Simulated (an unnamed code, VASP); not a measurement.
# SrVO3: VASP beside the unnamed code

Wanted: the spread between two codes on one cell, functional and k mesh. The cell is taken from a series of runs on this material, whose earlier steps may have relaxed, scaled, displaced or heated it; both programs get it as it stands.

Calculated with the unnamed code; plane waves, with VASP 6.6.1 beside it; LDA.

### Step 1. The structure

Symmetry: Pm-3m, No. 221, cubic system. The conventional cell has a = 3.773 Å, b = 3.773 Å, c = 3.773 Å, α = 90.00°, β = 90.00°, γ = 90.00°. Nearest to Sr lie 12 O at 2.67 Å. Nearest to V lie 6 O at 1.89 Å. Nearest to O lie 2 V at 1.89 Å and 4 Sr at 2.67 Å. Farther neighbours and most contacts between anions are not listed.

Coordinates:

```cif
data_structure
_symmetry_space_group_name_H-M 'Pm-3m'
_symmetry_Int_Tables_number 221
_cell_length_a 3.7729
_cell_length_b 3.7729
_cell_length_c 3.7729
_cell_angle_alpha 90.000
_cell_angle_beta 90.000
_cell_angle_gamma 90.000
_cell_volume 53.71
loop_
_atom_site_label
_atom_site_type_symbol
_atom_site_symmetry_multiplicity
_atom_site_Wyckoff_symbol
_atom_site_fract_x
_atom_site_fract_y
_atom_site_fract_z
_atom_site_occupancy
Sr1 Sr 1 b 0.50000 0.50000 0.50000 1
V1 V 1 a 0.00000 0.00000 0.00000 1
O1 O 3 d 0.50000 0.00000 0.00000 1
```

### Step 2. VASP: elastic constants, LDA

Elastic constants are differences of stresses under small strains, so they test the stress and the mesh.

Lines of VASP's logs that name or quote its potential files are left out.

INCAR reads:

```
SYSTEM = SrVO3
PREC = Accurate
ENCUT = 600
EDIFF = 1E-08
NELM = 120
ISMEAR = 1
SIGMA = 0.25
LREAL = .FALSE.
ALGO = Normal
GGA = CA
NBANDS = 26
LASPH = .TRUE.
LORBIT = 11
LWAVE = .FALSE.
LCHARG = .FALSE.
ISIF = 3
IBRION = 6
NFREE = 2
POTIM = 0.015
NSW = 1
GGA_COMPAT = .FALSE.
KPAR = 2
```

POSCAR reads:

```
SrVO3
1.0
    3.7728700700      0.0000000000      0.0000000000
    0.0000000000      3.7728700700      0.0000000000
    0.0000000000      0.0000000000      3.7728700700
Sr V O
1 1 3
Direct
    0.5000000000      0.5000000000      0.5000000000
    0.0000000000      0.0000000000      0.0000000000
    0.5000000000      0.0000000000      0.0000000000
    0.0000000000      0.5000000000      0.0000000000
    0.0000000000      0.0000000000      0.5000000000
```

KPOINTS reads:

```
Automatic mesh
0
Gamma
14 14 14
0 0 0
```

Potentials, in the order of the species: Sr_sv, V_sv and O (LDA family, release 64).

On the command line:

```bash
mpirun -np 2 vasp_std
```

Numbers of over 12 decimals in the logs are rounded to 6 here.

The program printed:

```text
[banner, memory and clock lines left out]
running    2 mpi-ranks, on    1 nodes
 distrk:  each k-point on    1 cores,    2 groups
 distr:  one band on    1 cores,    1 groups

 POSCAR found type information on POSCAR SrV O
 POSCAR found :  3 types and       5 ions
 LDA part: xc-table for (Slater(with rela. corr.)+CA(PZ))
 , standard interpolation
 POSCAR, INCAR and KPOINTS ok, starting setup
 FFT: planning ... GRIDC
 FFT: planning ... GRID_SOFT
 FFT: planning ... GRID
 WAVECAR not read
 entering main loop
       N       E                     dE             d eps       ncg     rms          rms(c)
DAV:   1     0.438401497344E+03    0.43840E+03   -0.23938E+04  6248   0.183E+03
DAV:   2    -0.234448072847E+02   -0.46185E+03   -0.45139E+03  7472   0.488E+02
DAV:   3    -0.527082556577E+02   -0.29263E+02   -0.29030E+02  7450   0.126E+02
DAV:   4    -0.537359222950E+02   -0.10277E+01   -0.10257E+01 10510   0.174E+01
DAV:   5    -0.537489494479E+02   -0.13027E-01   -0.13020E-01  8158   0.154E+00    0.425E+01
DAV:   6    -0.451246652716E+02    0.86243E+01   -0.79328E+01  7870   0.710E+01    0.193E+01
DAV:   7    -0.442696015203E+02    0.85506E+00   -0.22761E+01  7264   0.459E+01    0.193E+01
DAV:   8    -0.436847881246E+02    0.58481E+00   -0.27861E+00  7300   0.161E+01    0.320E+00
DAV:   9    -0.437011942029E+02   -0.16406E-01   -0.18619E-01  8624   0.255E+00    0.125E+00
DAV:  10    -0.436908044974E+02    0.10390E-01   -0.53804E-02  7158   0.257E+00    0.265E-01
DAV:  11    -0.436907481469E+02    0.56351E-04   -0.43142E-03  7394   0.581E-01    0.181E-01
DAV:  12    -0.436905802117E+02    0.16794E-03   -0.11258E-03  7560   0.367E-01    0.847E-02
DAV:  13    -0.436905634036E+02    0.16808E-04   -0.16479E-04  7200   0.115E-01    0.125E-02
DAV:  14    -0.436905642654E+02   -0.86180E-06   -0.76168E-06  9286   0.189E-02    0.103E-02
DAV:  15    -0.436905640042E+02    0.26127E-06   -0.20799E-06  7920   0.101E-02    0.997E-03
DAV:  16    -0.436905637719E+02    0.23221E-06   -0.10502E-06  7112   0.110E-02    0.766E-04
DAV:  17    -0.436905637714E+02    0.50659E-09   -0.43505E-08  5844   0.227E-03
   1 F= -.43690564E+02 E0= -.43689144E+02  d E =-.425811E-02
[... from here on, the cycles between the ionic steps are left out ...]
   2 F= -.43682137E+02 E0= -.43680989E+02  d E =-.344413E-02
   3 F= -.43668815E+02 E0= -.43667456E+02  d E =-.407522E-02
  13 F= -.43685752E+02 E0= -.43684338E+02  d E =-.424173E-02
  14 F= -.43689984E+02 E0= -.43688565E+02  d E =-.425755E-02
  15 F= -.43689984E+02 E0= -.43688565E+02  d E =-.425762E-02
  16 F= -.43688684E+02 E0= -.43687272E+02  d E =-.423498E-02
  17 F= -.43688684E+02 E0= -.43687272E+02  d E =-.423508E-02
  18 F= -.43688542E+02 E0= -.43687125E+02  d E =-.424900E-02
  19 F= -.43688542E+02 E0= -.43687125E+02  d E =-.424899E-02
  20 F= -.43689667E+02 E0= -.43688250E+02  d E =-.425037E-02
 Finite differences progress:
  Degree of freedom:  10/ 10
  Displacement:        1/  2
  Total:              19/ 20
 bond charge predicted
       N       E                     dE             d eps       ncg     rms          rms(c)
DAV:   1    -0.436870787323E+02    0.25885E-02   -0.30159E+00 27358   0.967E+00    0.317E-01
DAV:   2    -0.436901147872E+02   -0.30361E-02   -0.40170E-02 29422   0.122E+00    0.182E-01
DAV:   3    -0.436896847514E+02    0.43004E-03   -0.16970E-03 35178   0.263E-01    0.671E-02
DAV:   4    -0.436896752191E+02    0.95323E-05   -0.42361E-04 29426   0.164E-01    0.433E-02
DAV:   5    -0.436896697693E+02    0.54498E-05   -0.43117E-05 29178   0.654E-02    0.183E-02
DAV:   6    -0.436896681716E+02    0.15977E-05   -0.33765E-06 36196   0.145E-02    0.107E-02
DAV:   7    -0.436896672227E+02    0.94893E-06   -0.27106E-06 28920   0.127E-02    0.136E-03
DAV:   8    -0.436896672652E+02   -0.42510E-07   -0.59942E-07 29072   0.514E-03    0.946E-04
DAV:   9    -0.436896672615E+02    0.37353E-08   -0.24584E-08 23088   0.119E-03
  21 F= -.43689667E+02 E0= -.43688250E+02  d E =-.425030E-02
 Finite differences progress:
  Degree of freedom:  10/ 10
  Displacement:        2/  2
  Total:              20/ 20
```

Hardware: 2 MPI ranks of AMD EPYC 9R45 (Zen 5), shared host.

Parts of OUTCAR (step 2):

```text
ion  position               nearest neighbor table
   1  0.500  0.500  0.500-   3 2.67   4 2.67   5 2.67   3 2.67   4 2.67   3 2.67   5 2.67   3 2.67
                             4 2.67   5 2.67   4 2.67   5 2.67   2 3.27   2 3.27   2 3.27   2 3.27
   2  0.000  0.000  0.000-   3 1.89   4 1.89   5 1.89   5 1.89   4 1.89   3 1.89   1 3.27   1 3.27
                             1 3.27   1 3.27   1 3.27   1 3.27   1 3.27   1 3.27
   3  0.500  0.000  0.000-   2 1.89   2 1.89   1 2.67   1 2.67   1 2.67   1 2.67
   4  0.000  0.500  0.000-   2 1.89   2 1.89   1 2.67   1 2.67   1 2.67   1 2.67
   5  0.000  0.000  0.500-   2 1.89   2 1.89   1 2.67   1 2.67   1 2.67   1 2.67

  LATTYP: Found a simple cubic cell.
 ALAT       =     3.7728700700

 Subroutine GETGRP returns: Found 48 space group operations
 (whereof 48 operations were pure point group operations)

The static configuration has the point symmetry O_h .

 Found    120 irreducible k-points:

   k-points           NKPTS =    120   k-points in BZ     NKDIM =    120   number of bands    NBANDS=     26

   dimension x,y,z NGX =    30 NGY =   30 NGZ =   30
   dimension x,y,z NGXF=    60 NGYF=   60 NGZF=   60

   ENCUT  =  600.0 eV  44.10 Ry    6.64 a.u.   7.54  7.54  7.54*2*pi/ulx,y,z

   NELECT =      41.0000    total number of electrons

 k-points in reciprocal lattice and weights: Automatic mesh
   0.00000000  0.00000000  0.00000000       0.000
   0.07142857  0.00000000  0.00000000       0.002
   0.14285714  0.00000000  0.00000000       0.002
   0.21428571  0.00000000  0.00000000       0.002
   0.28571429  0.00000000  0.00000000       0.002
   0.35714286  0.00000000  0.00000000       0.002
   0.42857143  0.00000000  0.00000000       0.002
   0.50000000  0.00000000  0.00000000       0.001
   0.07142857  0.07142857  0.00000000       0.004
[...]
ZX          -0.0000      0.0000     -0.0000      0.0000      0.0000   1276.5089
 --------------------------------------------------------------------------------

 Eigenvectors and eigenvalues of the dynamical matrix
 ----------------------------------------------------

   1 f  =   18.377378 THz   115.468470 2PiTHz  613.003337 cm-1    76.002693 meV
             X         Y         Z           dx          dy          dz
      1.886435  1.886435  1.886435     0.001948   -0.000248   -0.000000
      0.000000  0.000000  0.000000     0.145663   -0.018517   -0.000000
      1.886435  0.000000  0.000000    -0.879641   -0.039090    0.000000
      0.000000  1.886435  0.000000     0.307495    0.111824   -0.000000
      0.000000  0.000000  1.886435     0.307495   -0.039090    0.000000

   2 f  =   18.377378 THz   115.468470 2PiTHz  613.003337 cm-1    76.002693 meV
             X         Y         Z           dx          dy          dz
      1.886435  1.886435  1.886435     0.000248    0.001948   -0.000000
      0.000000  0.000000  0.000000     0.018517    0.145663   -0.000000
      1.886435  0.000000  0.000000    -0.111824    0.307495   -0.000000
      0.000000  1.886435  0.000000     0.039090   -0.879641   -0.000000
      0.000000  0.000000  1.886435     0.039090    0.307495    0.000000

   3 f  =   18.377378 THz   115.468470 2PiTHz  613.003337 cm-1    76.002693 meV
             X         Y         Z           dx          dy          dz
      1.886435  1.886435  1.886435     0.000000   -0.000000   -0.001963
      0.000000  0.000000  0.000000    -0.000000   -0.000000   -0.146835
      1.886435  0.000000  0.000000     0.000000   -0.000000   -0.309970
      0.000000  1.886435  0.000000    -0.000000    0.000000   -0.309970
      0.000000  0.000000  1.886435    -0.000000   -0.000000    0.886720

   4 f  =   11.780734 THz    74.020534 2PiTHz  392.962984 cm-1    48.721179 meV
             X         Y         Z           dx          dy          dz
      1.886435  1.886435  1.886435    -0.010821    0.018397   -0.000282
      0.000000  0.000000  0.000000     0.352044   -0.598543    0.009166
      1.886435  0.000000  0.000000    -0.113082    0.416706   -0.006381
      0.000000  1.886435  0.000000    -0.245093    0.192261   -0.006381
      0.000000  0.000000  1.886435    -0.245093    0.416706   -0.002944

   5 f  =   11.780734 THz    74.020534 2PiTHz  392.962984 cm-1    48.721179 meV
             X         Y         Z           dx          dy          dz
      1.886435  1.886435  1.886435     0.008646    0.005373    0.018762
      0.000000  0.000000  0.000000    -0.281290   -0.174793   -0.610407
      1.886435  0.000000  0.000000     0.090354    0.121691    0.424966
      0.000000  1.886435  0.000000     0.195834    0.056146    0.424966
      0.000000  0.000000  1.886435     0.195834    0.121691    0.196071

   6 f  =   11.780734 THz    74.020534 2PiTHz  392.962984 cm-1    48.721179 meV
             X         Y         Z           dx          dy          dz
      1.886435  1.886435  1.886435    -0.016242   -0.009397    0.010175
      0.000000  0.000000  0.000000     0.528407    0.305722   -0.331047
      1.886435  0.000000  0.000000    -0.169732   -0.212844    0.230476
      0.000000  1.886435  0.000000    -0.367878   -0.098202    0.230476
      0.000000  0.000000  1.886435    -0.367878   -0.212844    0.106337

   7 f  =   10.428269 THz    65.522748 2PiTHz  347.849617 cm-1    43.127837 meV
             X         Y         Z           dx          dy          dz
      1.886435  1.886435  1.886435     0.000000    0.000000   -0.000000
      0.000000  0.000000  0.000000     0.000000   -0.000000    0.000000
      1.886435  0.000000  0.000000     0.000000   -0.648404    0.081841
      0.000000  1.886435  0.000000    -0.269952    0.000000   -0.081841
      0.000000  0.000000  1.886435     0.269952    0.648404    0.000000

   8 f  =   10.428269 THz    65.522748 2PiTHz  347.849617 cm-1    43.127837 meV
             X         Y         Z           dx          dy          dz
      1.886435  1.886435  1.886435     0.000000    0.000000    0.000000
      0.000000  0.000000  0.000000    -0.000000    0.000000    0.000000
      1.886435  0.000000  0.000000    -0.000000    0.215181   -0.294053
      0.000000  1.886435  0.000000    -0.605995    0.000000    0.294053
      0.000000  0.000000  1.886435     0.605995   -0.215181   -0.000000

   9 f  =   10.428269 THz    65.522748 2PiTHz  347.849617 cm-1    43.127837 meV
             X         Y         Z           dx          dy          dz
      1.886435  1.886435  1.886435    -0.000000   -0.000000   -0.000000
      0.000000  0.000000  0.000000     0.000000   -0.000000   -0.000000
      1.886435  0.000000  0.000000    -0.000000    0.182399    0.637836
      0.000000  1.886435  0.000000    -0.244736    0.000000   -0.637836
      0.000000  0.000000  1.886435     0.244736   -0.182399   -0.000000

  10 f  =    5.197677 THz    32.657969 2PiTHz  173.375849 cm-1    21.495856 meV
             X         Y         Z           dx          dy          dz
      1.886435  1.886435  1.886435     0.147323   -0.712541   -0.021551
      0.000000  0.000000  0.000000    -0.095557    0.462170    0.013979
      1.886435  0.000000  0.000000    -0.056619    0.284479    0.008604
      0.000000  1.886435  0.000000    -0.058818    0.273844    0.008604
      0.000000  0.000000  1.886435    -0.058818    0.284479    0.008283

  11 f  =    5.197677 THz    32.657969 2PiTHz  173.375849 cm-1    21.495856 meV
             X         Y         Z           dx          dy          dz
      1.886435  1.886435  1.886435     0.712537    0.147858   -0.017693
      0.000000  0.000000  0.000000    -0.462167   -0.095904    0.011476
      1.886435  0.000000  0.000000    -0.273843   -0.059031    0.007064
      0.000000  1.886435  0.000000    -0.284477   -0.056825    0.007064
      0.000000  0.000000  1.886435    -0.284477   -0.059031    0.006800

  12 f  =    5.197677 THz    32.657969 2PiTHz  173.375849 cm-1    21.495856 meV
             X         Y         Z           dx          dy          dz
      1.886435  1.886435  1.886435     0.021696   -0.017515    0.727397
      0.000000  0.000000  0.000000    -0.014073    0.011361   -0.471806
      1.886435  0.000000  0.000000    -0.008338    0.006993   -0.290410
      0.000000  1.886435  0.000000    -0.008662    0.006731   -0.290410
      0.000000  0.000000  1.886435    -0.008662    0.006993   -0.279554

  13 f/i=    0.003091 THz     0.019422 2PiTHz    0.103108 cm-1     0.012784 meV
             X         Y         Z           dx          dy          dz
      1.886435  1.886435  1.886435     0.663193    0.172717    0.000358
      0.000000  0.000000  0.000000     0.505849    0.131740    0.000273
      1.886435  0.000000  0.000000     0.283298    0.073780    0.000153
      0.000000  1.886435  0.000000     0.283298    0.073780    0.000153
      0.000000  0.000000  1.886435     0.283298    0.073780    0.000153

  14 f/i=    0.003091 THz     0.019422 2PiTHz    0.103108 cm-1     0.012784 meV
             X         Y         Z           dx          dy          dz
      1.886435  1.886435  1.886435    -0.007538    0.030360   -0.684601
      0.000000  0.000000  0.000000    -0.005749    0.023157   -0.522178
      1.886435  0.000000  0.000000    -0.003220    0.012969   -0.292443
      0.000000  1.886435  0.000000    -0.003220    0.012969   -0.292443
      0.000000  0.000000  1.886435    -0.003220    0.012969   -0.292443

  15 f/i=    0.003091 THz     0.019422 2PiTHz    0.103108 cm-1     0.012784 meV
             X         Y         Z           dx          dy          dz
      1.886435  1.886435  1.886435     0.172553   -0.662498   -0.031280
      0.000000  0.000000  0.000000     0.131615   -0.505319   -0.023859
      1.886435  0.000000  0.000000     0.073710   -0.283001   -0.013362
      0.000000  1.886435  0.000000     0.073710   -0.283001   -0.013362
      0.000000  0.000000  1.886435     0.073710   -0.283001   -0.013362

 ELASTIC MODULI CONTR FROM IONIC RELAXATION (kBar)
 Direction    XX          YY          ZZ          XY          YZ          ZX
 --------------------------------------------------------------------------------
 XX           0.0000      0.0000      0.0000      0.0000      0.0000      0.0000
 YY           0.0000      0.0000      0.0000      0.0000      0.0000      0.0000
 ZZ           0.0000      0.0000      0.0000      0.0000      0.0000      0.0000
 XY           0.0000      0.0000      0.0000      0.0000      0.0000      0.0000
 YZ           0.0000      0.0000      0.0000      0.0000      0.0000      0.0000
 ZX           0.0000      0.0000      0.0000      0.0000      0.0000      0.0000
 --------------------------------------------------------------------------------

 TOTAL ELASTIC MODULI (kBar)
 Direction    XX          YY          ZZ          XY          YZ          ZX
 --------------------------------------------------------------------------------
 XX        3990.1687   1328.6079   1328.6079     -0.0000     -0.0000     -0.0000
 YY        1328.6079   3990.1687   1328.6079      0.0000      0.0000      0.0000
 ZZ        1328.6079   1328.6079   3990.1687     -0.0000      0.0000     -0.0000
 XY          -0.0000      0.0000     -0.0000   1276.5089      0.0000      0.0000
 YZ          -0.0000      0.0000      0.0000      0.0000   1276.5089      0.0000
 ZX          -0.0000      0.0000     -0.0000      0.0000      0.0000   1276.5089
 --------------------------------------------------------------------------------

 total charge
# of ion       s       p       d       tot
------------------------------------------
    1        2.002   5.803   0.253   8.057
    2        2.311   6.398   3.063  11.771
    3        1.551   3.489   0.000   5.040
    4        1.551   3.489   0.000   5.040
    5        1.551   3.489   0.000   5.040
--------------------------------------------------
tot          8.967  22.668   3.315  34.950
```

This run has no spin polarisation, so a moment on V, if there is one, isn't seen. Its electron count is odd, so without a moment it is a metal by construction. The last energy, forces, stress and levels in OUTCAR belong to the last displaced cell, not to the cell of POSCAR. Oxides and halides of V are often magnetic insulators, and a metal at this level, without U or exact exchange, may be an artefact.

Levels, forces or a CONTCAR printed for this step are those of its last displaced cell, not of the structure at rest.

(Continued in part 2 of 2.)

[Lines on the potential files, build, host, timing and source positions are cut from VASP's logs without a mark.]

[Logs are printed without paths, hosts, clocks, repeated set-up lines and the standing remarks that a program may print on its own settings, such as how far it seeks lower states.]

[Hosts, paths, dates, database ids (printed as entryN), source tags and the programs' standing remarks are cut or masked in the printed files.]

[VASP runs that did not converge can be left out without a line of their own.]
